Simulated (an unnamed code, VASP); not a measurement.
# HfRu in two plane-wave programs, part 2 of 2

One calculation is typed for both programs; each brings its own data sets. How far apart do they land? The cell is taken from a series of runs on this material, whose earlier steps may have relaxed, scaled, displaced or heated it; both programs get it as it stands.

VASP 6.6.1 and the unnamed code.

So far. Step 2 (VASP: single point, PBEsol, pair 1): The run ends at a pressure of 5.69 GPa. Step 3 (unnamed code: single point, PBEsol, pair 1): The run ends at a pressure of 6.91 GPa.

## 5. Other set-ups

Further runs change the set-up of one program: the unnamed code's method, potentials or start, or VASP's data sets, cutoff or form of LDA. The table gives that difference for each run.

| run | pressure (GPa) |
| --- | --- |
| as above | 1.2 |
| VASP with the data sets Hf_sv and Ru_sv and a cutoff of 600 eV | 1.1 |

## 6. The unnamed code: single point, PBEsol, pair 2

With cell and atoms fixed, the geometry can't cause a difference; cores, projectors, grids and the points listed under the comparison can. The cell compared in this pair holds 34.02 Å³, against 32.04 Å³ for the pair before.

The cell is taken from a series of runs on this material, whose earlier steps may have relaxed, scaled, displaced or heated it; both programs get it as it stands.

input.yaml reads:

```yaml
crystal:
  lattice:
    - [3.2403685209, 0.0, 0.0]
    - [0.0, 3.2403685209, 0.0]
    - [0.0, 0.0, 3.2403685209]
  atoms:
    - { symbol: Hf, position: [0.0, 0.0, 0.0] }
    - { symbol: Ru, position: [0.5, 0.5, 0.5] }
kpoints:
  mp_grid: { grid: [16, 16, 16] }
hamiltonian:
  xc: pbesol
  pseudopotentials: { kind: paw, paw: { folder: soft_1 }, xc_functional: pbe }
scf:
  occupations: { method: methfessel_paxton, width: 0.2 }
output:
  forces: true
  stress: true
  eigenvalues: true
```

On the command line:

```bash
$ dft run input.yaml --threads 4 --pin off --max-ram 10240MiB --backend cpu --events-out ev --progress --plain --runs-dir out
```

Numbers of over 12 decimals in the logs are rounded to 6 here.

What it wrote:

```text
[...]
Crystal: 2 atoms, lattice volume = 34.024 Å³
Basis set: ecut = 420 eV, 691 PW (Γ), exchange–correlation on 48×48×48 points (8 copies of the dense FFT grid, shifted against one another)
Bands: 26, of which v1, the nominal top of the filled ones, is band 21 counted from 1 (20 counted from 0)
Symmetry: 48 space group operations
[...]
k-points: 165 of 4096
[...]
k-point 0: bands = [... 17 lower, 16.3125, 19.5935, 19.5935, 19.5935, 23.2777, 23.2777, 26.8307, 26.8307, ... 1 higher]
  k-point 1: bands = [... 17 lower, 16.3752, 19.5838, 19.5838, 19.6170, 23.1814, 23.3097, 26.4405, 26.4405, ... 1 higher]
  k-point 2: bands = [... 17 lower, 16.5539, 19.5581, 19.5581, 19.6855, 22.9058, 23.3924, 25.6686, 25.6686, ... 1 higher]
  k-point 164: bands = [... 17 lower, 18.2604, 19.3944, 19.3944, 19.3944, 21.2844, 21.2844, 27.4315, 27.4315, ... 1 higher]
[key lines of the parts left out:]
SCF converged after 9 iterations
Free energy (F): -21416.848671 eV
Fermi energy:    21.219874 eV
P = ⅓ Tr σ = -5.9127 GPa (-59.127 kbar)
```

The job ended after 2.9 s (4 threads of Arm Neoverse V1, shared host; peak memory 0.43 GiB).

The run ends at a pressure of -5.91 GPa.

## 7. VASP: single point, PBEsol, pair 2

The same cell, functional, mesh and smearing now go to VASP, with its own data sets.

INCAR reads:

```
SYSTEM = HfRu
PREC = Accurate
ENCUT = 500
EDIFF = 1E-06
NELM = 120
ISMEAR = 1
SIGMA = 0.2
LREAL = .FALSE.
ALGO = Normal
GGA = PS
NBANDS = 18
LASPH = .TRUE.
LORBIT = 11
LWAVE = .FALSE.
LCHARG = .FALSE.
ISIF = 2
GGA_COMPAT = .FALSE.
```

POSCAR reads:

```
HfRu
1.0
    3.2403685209      0.0000000000      0.0000000000
    0.0000000000      3.2403685209      0.0000000000
    0.0000000000      0.0000000000      3.2403685209
Hf Ru
1 1
Direct
    0.0000000000      0.0000000000      0.0000000000
    0.5000000000      0.5000000000      0.5000000000
```

KPOINTS reads:

```
Automatic mesh
0
Gamma
16 16 16
0 0 0
```

Potentials, in the order of the species: Hf_pv and Ru_pv (PBE family, release 64).

On the command line:

```bash
$ mpirun -np 1 vasp_std
```

What it wrote:

```text
[banner, memory and clock lines left out]
running    1 mpi-ranks, on    1 nodes
[...]
[... a notice as in an earlier step ...]

 LDA part: xc-table for (Slater+PW92), standard interpolation
 POSCAR, INCAR and KPOINTS ok, starting setup
[...]
entering main loop
       N       E                     dE             d eps       ncg     rms          rms(c)
DAV:   1     0.158368423685E+03    0.15837E+03   -0.14060E+04  5948   0.132E+03
DAV:   2    -0.192313441477E+02   -0.17760E+03   -0.17448E+03  6750   0.368E+02
DAV:   3    -0.232169201964E+02   -0.39856E+01   -0.39535E+01  6942   0.503E+01
DAV:   4    -0.232550105813E+02   -0.38090E-01   -0.38048E-01  6988   0.477E+00
[...]
DAV:  11    -0.222255830322E+02    0.29132E-05   -0.19450E-04  6422   0.806E-02    0.147E-01
DAV:  12    -0.222255736762E+02    0.93560E-05   -0.34449E-05  6422   0.370E-02    0.240E-02
DAV:  13    -0.222255737332E+02   -0.57042E-07   -0.18081E-06  5606   0.102E-02
   1 F= -.22225574E+02 E0= -.22225546E+02  d E =-.842249E-04
```

OUTCAR, selected parts (step 7):

```text
  Total       -1.4823476     -1.4823476     -1.4823476     -0.0000000      0.0000000      0.0000000
  in kB      -69.8035344    -69.8035344    -69.8035344     -0.0000000      0.0000000      0.0000000
  external PRESSURE =     -69.8035344 kB  Pullay stress =       0.0000000 kB

 POSITION                                       TOTAL-FORCE (eV/Angst)
 -----------------------------------------------------------------------------------
      0.00000      0.00000      0.00000         0.000000      0.000000      0.000000
      1.62018      1.62018      1.62018         0.000000      0.000000      0.000000
 -----------------------------------------------------------------------------------
    total drift:                                0.000000      0.000000     -0.000000

  FREE ENERGIE OF THE ION-ELECTRON SYSTEM (eV)
  ---------------------------------------------------
  free  energy   TOTEN  =       -22.2255737332 eV

  energy  without entropy=      -22.2254895083  energy(sigma->0) =      -22.22554566

[... 1 part as in an earlier step ...]

[... 2 further parts left out ...]
[key lines of the parts left out:]
E-fermi :   8.3318
```

The run ends at a pressure of -6.98 GPa.

## 8. Comparison

What differs besides the data sets and the points named for the pairs above, as far as they apply: the data sets hold 42 valence electrons in the unnamed code (on its PAW soft_1 files) and 24 in VASP. Total energies have different zeros and are not compared.

Both answers:

| quantity | unnamed code | VASP | difference |
| --- | --- | --- | --- |
| pressure (GPa) | -5.91 | -6.98 | +1.07 |

## 9. Summary of results

```yaml
difference_in_pressure_single_point_pbesol_pair_1: 1.2 GPa
difference_in_pressure_single_point_pbesol_pair_2: 1.1 GPa
```

What this shows: The difference in pressure is 1.2 GPa (single point, PBEsol, pair 1), beyond the 1 GPa picked in this series as the mark of a large difference. The data sets hold unlike numbers of valence electrons (42 in the unnamed code and 24 in VASP), so part of the differences may come from the potentials. For single point, PBEsol, pair 1, no further run moves any of the tabulated differences by more than a quarter of its size. What causes the difference of the single point, PBEsol, pair 2 pair stays open here. How closely two codes agree says nothing of how well the functional describes the real material.

[Lines on the potential files, build, host, timing and source positions are cut from VASP's logs without a mark.]

[Logs are printed without paths, hosts, clocks, repeated set-up lines and the standing remarks that a program may print on its own settings, such as how far it seeks lower states.]

[Hosts, paths, dates, database ids (printed as entryN), source tags and the programs' standing remarks are cut or masked in the printed files.]

[VASP runs that did not converge can be left out without a line of their own.]
